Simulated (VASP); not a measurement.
# ScPd3 (Pm-3m) in VASP: notebook

Runs on ScPd3. Level: r2SCAN. Tasks: single point, relaxation of the atoms.

Program: VASP 6.6.1. These are calculated values, not measurements. Logs are shortened: lines on timing, memory, paths and dates and some standing lists are left out, and cuts for length are marked.

**1. The cell of the first run**

The structure is cubic, space group Pm-3m (No. 221). The conventional cell has a = 4.003 Å, b = 4.003 Å, c = 4.003 Å, α = 90.00°, β = 90.00°, γ = 90.00°. Within 3.7 Å of Sc (site symmetry m-3m) lie 12 Pd at 2.83 Å. Within 3.7 Å of Pd (site symmetry 4/mmm) lie 4 Sc at 2.83 Å and 8 Pd at 2.83 Å.

**2. Single point, r2SCAN**

POSCAR

```
ScPd3
1.0
    4.0025963800      0.0000000000      0.0000000000
    0.0000000000      4.0025963800      0.0000000000
    0.0000000000      0.0000000000      4.0025963800
Sc Pd
1 3
Direct
    0.0000000000      0.0000000000      0.0000000000
    0.0000000000      0.5000000000      0.5000000000
    0.5000000000      0.0000000000      0.5000000000
    0.5000000000      0.5000000000      0.0000000000
```

INCAR.step1

```
SYSTEM = ScPd3
ALGO = Normal
EDIFF = 1E-4
ENCUT = 520
GGA = PE
ISMEAR = -1
LASPH = .True.
LCHARG = .False.
LREAL = .False.
LWAVE = .True.
NBANDS = 28
NELM = 100
PREC = Accurate
SIGMA = 0.1
```

INCAR.step2

```
SYSTEM = ScPd3
ALGO = Normal
EDIFF = 1E-6
ENCUT = 520
ISIF = 2
ISMEAR = -1
ISTART = 1
LASPH = .True.
LCHARG = .False.
LMIXTAU = .True.
LREAL = .False.
LWAVE = .False.
METAGGA = R2SCAN
NBANDS = 28
NELM = 100
PREC = Accurate
SIGMA = 0.1
```

KPOINTS

```
k-points
0
Gamma
  9 9 9
  0 0 0
```

Potentials or basis: VASP PAW PBE potentials, release 64 (Sc_sv, Pd).

The run is started by

```bash
$ cat potpaw_PBE.64/Sc_sv/POTCAR potpaw_PBE.64/Pd/POTCAR > POTCAR
$ cp INCAR.step1 INCAR
$ mpirun -np 1 vasp_std > vasp.out
$ cp INCAR.step2 INCAR
$ mpirun -np 1 vasp_std > vasp.out
```

OUTCAR:

```text
SYSTEM = ScPd3
   EDIFF = 1E-6
   ENCUT = 520
   ISIF = 2
   ISMEAR = -1
   ISTART = 1
   LASPH = .True.
   LREAL = .False.
   METAGGA = R2SCAN
   NELM = 100
   PREC = Accurate

 ion  position               nearest neighbor table
   1  0.000  0.000  0.000-   2 2.83   3 2.83   4 2.83   2 2.83   3 2.83   2 2.83   4 2.83   2 2.83
                             3 2.83   4 2.83   3 2.83   4 2.83
   2  0.000  0.500  0.500-   1 2.83   3 2.83   4 2.83   1 2.83   4 2.83   1 2.83   3 2.83   1 2.83
                             3 2.83   4 2.83   4 2.83   3 2.83
   3  0.500  0.000  0.500-   1 2.83   2 2.83   4 2.83   1 2.83   4 2.83   2 2.83   4 2.83   4 2.83
                             1 2.83   2 2.83   1 2.83   2 2.83
   4  0.500  0.500  0.000-   1 2.83   2 2.83   3 2.83   2 2.83   3 2.83   1 2.83   3 2.83   3 2.83
                             1 2.83   2 2.83   2 2.83   1 2.83

  LATTYP: Found a simple cubic cell.
 ALAT       =     4.0025963800

  Lattice vectors:

 A1 = (   4.0025963800,   0.0000000000,   0.0000000000)
 A2 = (   0.0000000000,   4.0025963800,   0.0000000000)
 A3 = (   0.0000000000,   0.0000000000,   4.0025963800)

Analysis of symmetry for initial positions (statically):
=====================================================================
 Subroutine PRICEL returns:
 Original cell was already a primitive cell.

 Routine SETGRP: Setting up the symmetry group for a
 simple cubic supercell.

 Subroutine GETGRP returns: Found 48 space group operations
 (whereof 48 operations were pure point group operations)
 out of a pool of 48 trial point group operations.

The static configuration has the point symmetry O_h .

Analysis of symmetry for dynamics (positions and initial velocities):
=====================================================================
 Subroutine PRICEL returns:
 Original cell was already a primitive cell.

 Routine SETGRP: Setting up the symmetry group for a
 simple cubic supercell.

 Subroutine GETGRP returns: Found 48 space group operations
 (whereof 48 operations were pure point group operations)
 out of a pool of 48 trial point group operations.

The dynamic configuration has the point symmetry O_h .

 Subroutine INISYM returns: Found 48 space group operations
 (whereof 48 operations are pure point group operations),
 and found     1 'primitive' translations

----------------------------------------------------------------------------------------

[... 89 lines left out ...]
   ICHARG =      0    charge: 1-file 2-atom 10-const
   ISPIN  =      1    spin polarized calculation?
   LNONCOLLINEAR =      F non collinear calculations
   LSORBIT =      F    spin-orbit coupling
   LASPH  =      T    aspherical Exc in radial PAW
   ENCUT  =  520.0 eV  38.22 Ry    6.18 a.u.   7.44  7.44  7.44*2*pi/ulx,y,z
   NELM   =    100;   NELMIN=  2; NELMDL=  0     # of ELM steps
   EDIFF  = 0.1E-05   stopping-criterion for ELM
   LREAL  =      F    real-space projection
   EDIFFG = 0.1E-04   stopping-criterion for IOM
   NSW    =      0    number of steps for IOM
   IBRION =     -1    ionic relax: 0-MD 1-quasi-New 2-CG
   NFREE  =      0    steps in history (QN), initial steepest desc. (CG)
   ISIF   =      2    stress and relaxation
   ISYM   =      2    0-nonsym 1-usesym 2-fastsym
   POTIM  = 0.5000    time-step for ionic-motion
   TEBEG  =    0.0;   TEEND  =   0.0 temperature during run
   PSTRESS=    0.0 pullay stress
   NELECT =      41.0000    total number of electrons
   NUPDOWN=      -1.0000    fix difference up-down
   EMIN   =  10.00;   EMAX   =-10.00  energy-range for DOS
   EFERMI =   0.00;   METHOD = LEGACY
   ISMEAR =    -1;   SIGMA  =   0.10  broadening in eV -4-tet -1-fermi 0-gaus
   EFERMI_NEDOS =   21; number of points for ismear=-14 and -15
   IALGO  =     38    algorithm
   IMIX   =      4    mixing-type and parameters
     AMIX     =   0.40;   BMIX     =  1.00
     AMIX_MAG =   1.60;   BMIX_MAG =  1.00
  volume/ion in A,a.u.               =      16.03       108.18
  Fermi-wavevector in a.u.,A,eV,Ry     =   1.410352  2.665180 27.063267  1.989094
  Thomas-Fermi vector in A             =   2.532315
   LORBIT       =      0    0 simple, 1 ext, 2 COOP (PROOUT), +10 PAW based schemes
   METAGGA = R2SCAN    functional components
   LHFCALC =     F    Hartree Fock is set to
   AEXX    =    0.0000 exact exchange contribution
   IVDW    =     0    specifies the selected vdW correction
   LEPSILON=     F    determine dielectric tensor
   LRPA    =     F    only Hartree local field effects (RPA)
 non-spin polarized calculation
  energy-cutoff  :      520.00
  volume of cell :       64.12
 maximum number of plane-waves:      1755
 NGX is ok and might be reduce to    30
   NGX = 15   NGY = 15   NGZ = 15

 number of electron      40.9999978 magnetization

 Free energy of the ion-electron system (eV)
  ---------------------------------------------------
  ext. energy  EPLUGINS =         0.00000000
  ---------------------------------------------------
  free energy    TOTEN  =       -83.74187133 eV

  energy without entropy =      -83.66277803  energy(sigma->0) =      -83.70232468

 E-fermi :   8.1916     XC(G=0): -13.3796

 val. band max:        8.1824962917   @ k =   0.3333   0.2222   0.0000
 cond. band min:       8.2258898174   @ k =   0.0000   0.0000   0.0000
 fundamental gap:      0.0433935257
 Fermi energy:         8.1915836159

 k-point     1 :       0.0000    0.0000    0.0000
  band No.  band energies     occupation
      1     -43.3469      2.00000
      2     -20.9989      2.00000
      3     -20.9989      2.00000
      4     -20.9989      2.00000
      5       1.3559      2.00000
      6       3.1896      2.00000
[... 733 lines left out ...]
     27      13.4143      0.00000
     28      14.0130      0.00000

 [... further k-points ...]
[... 5 lines left out ...]
  --------------------------------------------------------------------------------------
  -------------------------------------------------------------------------------------
  Total       -1.0118217     -1.0118217     -1.0118217      0.0000000     -0.0000000     -0.0000000
  in kB      -25.2807036    -25.2807036    -25.2807036      0.0000000     -0.0000000     -0.0000000
  external PRESSURE =     -25.2807036 kB  Pullay stress =       0.0000000 kB

 VOLUME and BASIS-vectors are now :
 -----------------------------------------------------------------------------
  energy-cutoff  :      520.00
  volume of cell :       64.12
      direct lattice vectors                 reciprocal lattice vectors
     4.002596380  0.000000000  0.000000000     0.249837832  0.000000000  0.000000000
     0.000000000  4.002596380  0.000000000     0.000000000  0.249837832  0.000000000
     0.000000000  0.000000000  4.002596380     0.000000000  0.000000000  0.249837832

 POSITION                                       TOTAL-FORCE (eV/Angst)
 -----------------------------------------------------------------------------------
      0.00000      0.00000      0.00000         0.000000      0.000000      0.000000
      0.00000      2.00130      2.00130         0.000000      0.000000      0.000000
      2.00130      0.00000      2.00130         0.000000      0.000000      0.000000
      2.00130      2.00130      0.00000         0.000000      0.000000      0.000000
 -----------------------------------------------------------------------------------
    total drift:                                0.000000      0.000000     -0.000000

  FREE ENERGIE OF THE ION-ELECTRON SYSTEM (eV)
  ---------------------------------------------------
  free  energy   TOTEN  =       -83.7418713252 eV

  energy  without entropy=      -83.6627780292  energy(sigma->0) =      -83.70232468
```

OSZICAR.step1:

```text
N       E                     dE             d eps       ncg     rms          rms(c)
DAV:   1     0.376170749079E+03    0.37617E+03   -0.18863E+04  1960   0.151E+03
DAV:   2     0.493079129128E+01   -0.37124E+03   -0.35927E+03  1964   0.425E+02
DAV:   3    -0.256435079991E+02   -0.30574E+02   -0.27877E+02  2864   0.108E+02
DAV:   4    -0.271293659162E+02   -0.14859E+01   -0.14568E+01  2976   0.270E+01
DAV:   5    -0.271372679221E+02   -0.79020E-02   -0.78988E-02  2292   0.172E+00    0.119E+01
DAV:   6    -0.255193157978E+02    0.16180E+01   -0.27496E+00  2824   0.182E+01    0.488E+00
DAV:   7    -0.253241408968E+02    0.19517E+00   -0.62836E-01  3056   0.750E+00    0.167E+00
DAV:   8    -0.253117383592E+02    0.12403E-01   -0.25155E-02  2388   0.129E+00    0.719E-01
DAV:   9    -0.253100761351E+02    0.16622E-02   -0.95914E-03  2700   0.104E+00    0.207E-01
DAV:  10    -0.253094301308E+02    0.64600E-03   -0.36506E-03  2628   0.746E-01    0.575E-02
DAV:  11    -0.253093669458E+02    0.63185E-04   -0.24621E-04  2056   0.199E-01
   1 F= -.25309367E+02 E0= -.25266171E+02  d E =-.863910E-01
```

It took 87 s on 1 thread of Intel Xeon 6975P-C (Granite Rapids), shared host; peak memory 0.2 GiB.

Results:

```
Free energy            : -83.7419 eV
Pressure               : -2.5 GPa
Band gap on the k mesh : zero (an odd number of electrons rules out a gap without spin polarisation)
```

Levels at points of the mesh, in eV from the Fermi level:
```tsv
k point	band 17	band 18	band 19	band 20	band 21	band 22	band 23	band 24
(0.00, 0.00, 0.00)	-0.43	0.03	0.03	0.03	3.02	3.02	3.43	3.43
```

Caveat: the PAW data sets were made with another functional, which shifts forces and pressure a little.

**3. Single point, r2SCAN**

This run uses another cell than the first one, of 16.35 Å³/atom.

POSCAR

```
ScPd3
1.0
    4.0285880000      0.0000000000      0.0000000000
    0.0000000000      4.0285880000      0.0000000000
    0.0000000000      0.0000000000      4.0285880000
Sc Pd
1 3
Direct
    0.0000000000      0.0000000000      0.0000000000
    0.0000000000      0.5000000000      0.5000000000
    0.5000000000      0.0000000000      0.5000000000
    0.5000000000      0.5000000000      0.0000000000
```

INCAR.step1

```
SYSTEM = ScPd3
PREC = Accurate
ENCUT = 520
ISMEAR = -1
SIGMA = 0.1
LREAL = .False.
LASPH = .True.
NELM = 80
NBANDS = 28
GGA = PE
ALGO = Normal
EDIFF = 1E-4
LWAVE = .True.
LCHARG = .False.
```

INCAR.step2

```
SYSTEM = ScPd3
PREC = Accurate
ENCUT = 520
EDIFF = 1E-7
ISMEAR = -1
SIGMA = 0.1
LREAL = .False.
LASPH = .True.
NELM = 80
ALGO = Normal
ISIF = 2
LWAVE = .False.
LCHARG = .False.
METAGGA = R2SCAN
LMIXTAU = .True.
NBANDS = 28
ISTART = 1
```

KPOINTS

```
regular mesh
0
Gamma
  9 9 9
  0 0 0
```

Potentials or basis: VASP PAW PBE potentials, release 64 (Sc_sv, Pd).

The run is started by

```bash
$ cat potpaw_PBE.64/Sc_sv/POTCAR potpaw_PBE.64/Pd/POTCAR > POTCAR
$ cp INCAR.step1 INCAR
$ mpirun -np 1 vasp_std > vasp.out
$ cp INCAR.step2 INCAR
$ mpirun -np 1 vasp_std > vasp.out
```

Wall time 1.7 min (1 thread of Intel Xeon 6975P-C (Granite Rapids), shared host); peak memory 0.2 GiB.

The run converged. Its results:

```yaml
Free_energy: -83.7116 eV
Pressure: -5.3 GPa
Band_gap_on_the_k_mesh: zero (an odd number of electrons rules out a gap without spin polarisation)
```

Levels at points of the mesh, in eV from the Fermi level:
| k point | band 17 | band 18 | band 19 | band 20 | band 21 | band 22 | band 23 | band 24 |
| --- | --- | --- | --- | --- | --- | --- | --- | --- |
| (0.00, 0.00, 0.00) | -0.43 | 0.02 | 0.02 | 0.02 | 2.95 | 2.95 | 3.39 | 3.39 |

Caveat: the cell stands under tension; the PAW data sets were made with another functional, which shifts forces and pressure a little.

**4. Single point, r2SCAN**

This run uses another cell than the first one, of 16.66 Å³/atom.

POSCAR

```
ScPd3
1.0
    4.0542484800      0.0000000000      0.0000000000
    0.0000000000      4.0542484800      0.0000000000
    0.0000000000      0.0000000000      4.0542484800
Sc Pd
1 3
Direct
    0.0000000000      0.0000000000      0.0000000000
    0.0000000000      0.5000000000      0.5000000000
    0.5000000000      0.0000000000      0.5000000000
    0.5000000000      0.5000000000      0.0000000000
```

INCAR.step1

```
SYSTEM = ScPd3
PREC     = Accurate       ! precision mode
ENCUT    = 520            ! plane-wave cutoff, eV
ISMEAR   = -1             ! smearing method
SIGMA    = 0.1            ! smearing width, eV
LREAL    = .FALSE.        ! projectors in reciprocal space
LASPH    = .TRUE.         ! aspherical terms in the spheres
NELM     = 100            ! most SCF steps
NBANDS   = 28             ! bands
GGA      = PE             ! functional
ALGO     = Normal         ! electronic algorithm
EDIFF    = 1E-4           ! SCF threshold, eV
LWAVE    = .TRUE.         ! write WAVECAR
LCHARG   = .FALSE.        ! write CHGCAR
```

INCAR.step2

```
SYSTEM = ScPd3
PREC     = Accurate       ! precision mode
ENCUT    = 520            ! plane-wave cutoff, eV
EDIFF    = 1E-6           ! SCF threshold, eV
ISMEAR   = -1             ! smearing method
SIGMA    = 0.1            ! smearing width, eV
LREAL    = .FALSE.        ! projectors in reciprocal space
LASPH    = .TRUE.         ! aspherical terms in the spheres
NELM     = 100            ! most SCF steps
ALGO     = Normal         ! electronic algorithm
ISIF     = 2              ! what is computed and relaxed
LWAVE    = .FALSE.        ! write WAVECAR
LCHARG   = .FALSE.        ! write CHGCAR
METAGGA  = R2SCAN         ! meta-GGA
LMIXTAU  = .TRUE.       
NBANDS   = 28             ! bands
ISTART   = 1
```

KPOINTS

```
Automatic mesh
0
G
  9 9 9
  0 0 0
```

The run is started by

```bash
$ cat potpaw_PBE.64/Sc_sv/POTCAR potpaw_PBE.64/Pd/POTCAR > POTCAR
$ cp INCAR.step1 INCAR
$ mpirun -np 1 vasp_std > vasp.out
$ cp INCAR.step2 INCAR
$ mpirun -np 1 vasp_std > vasp.out
```

Run time: 86 s. Hardware: 1 thread of Intel Xeon 6975P-C (Granite Rapids), shared host; peak memory 0.21 GiB.

Results (log left out):

```yaml
Free_energy: -83.6611 eV
Pressure: -7.7 GPa
Band_gap_on_the_k_mesh: zero (an odd number of electrons rules out a gap without spin polarisation)
```

Levels at points of the mesh, in eV from the Fermi level:
```tsv
k point	band 18	band 19	band 20	band 21	band 22	band 23
(0.00, 0.00, 0.00)	0.00	0.00	0.00	2.88	2.88	3.35
```

Caveat: the cell stands under tension; the PAW data sets were made with another functional, which shifts forces and pressure a little.

(Part 1 of 2 ends here.)

The gap in the log of VASP goes by the Fermi energy; the results here count the filled bands.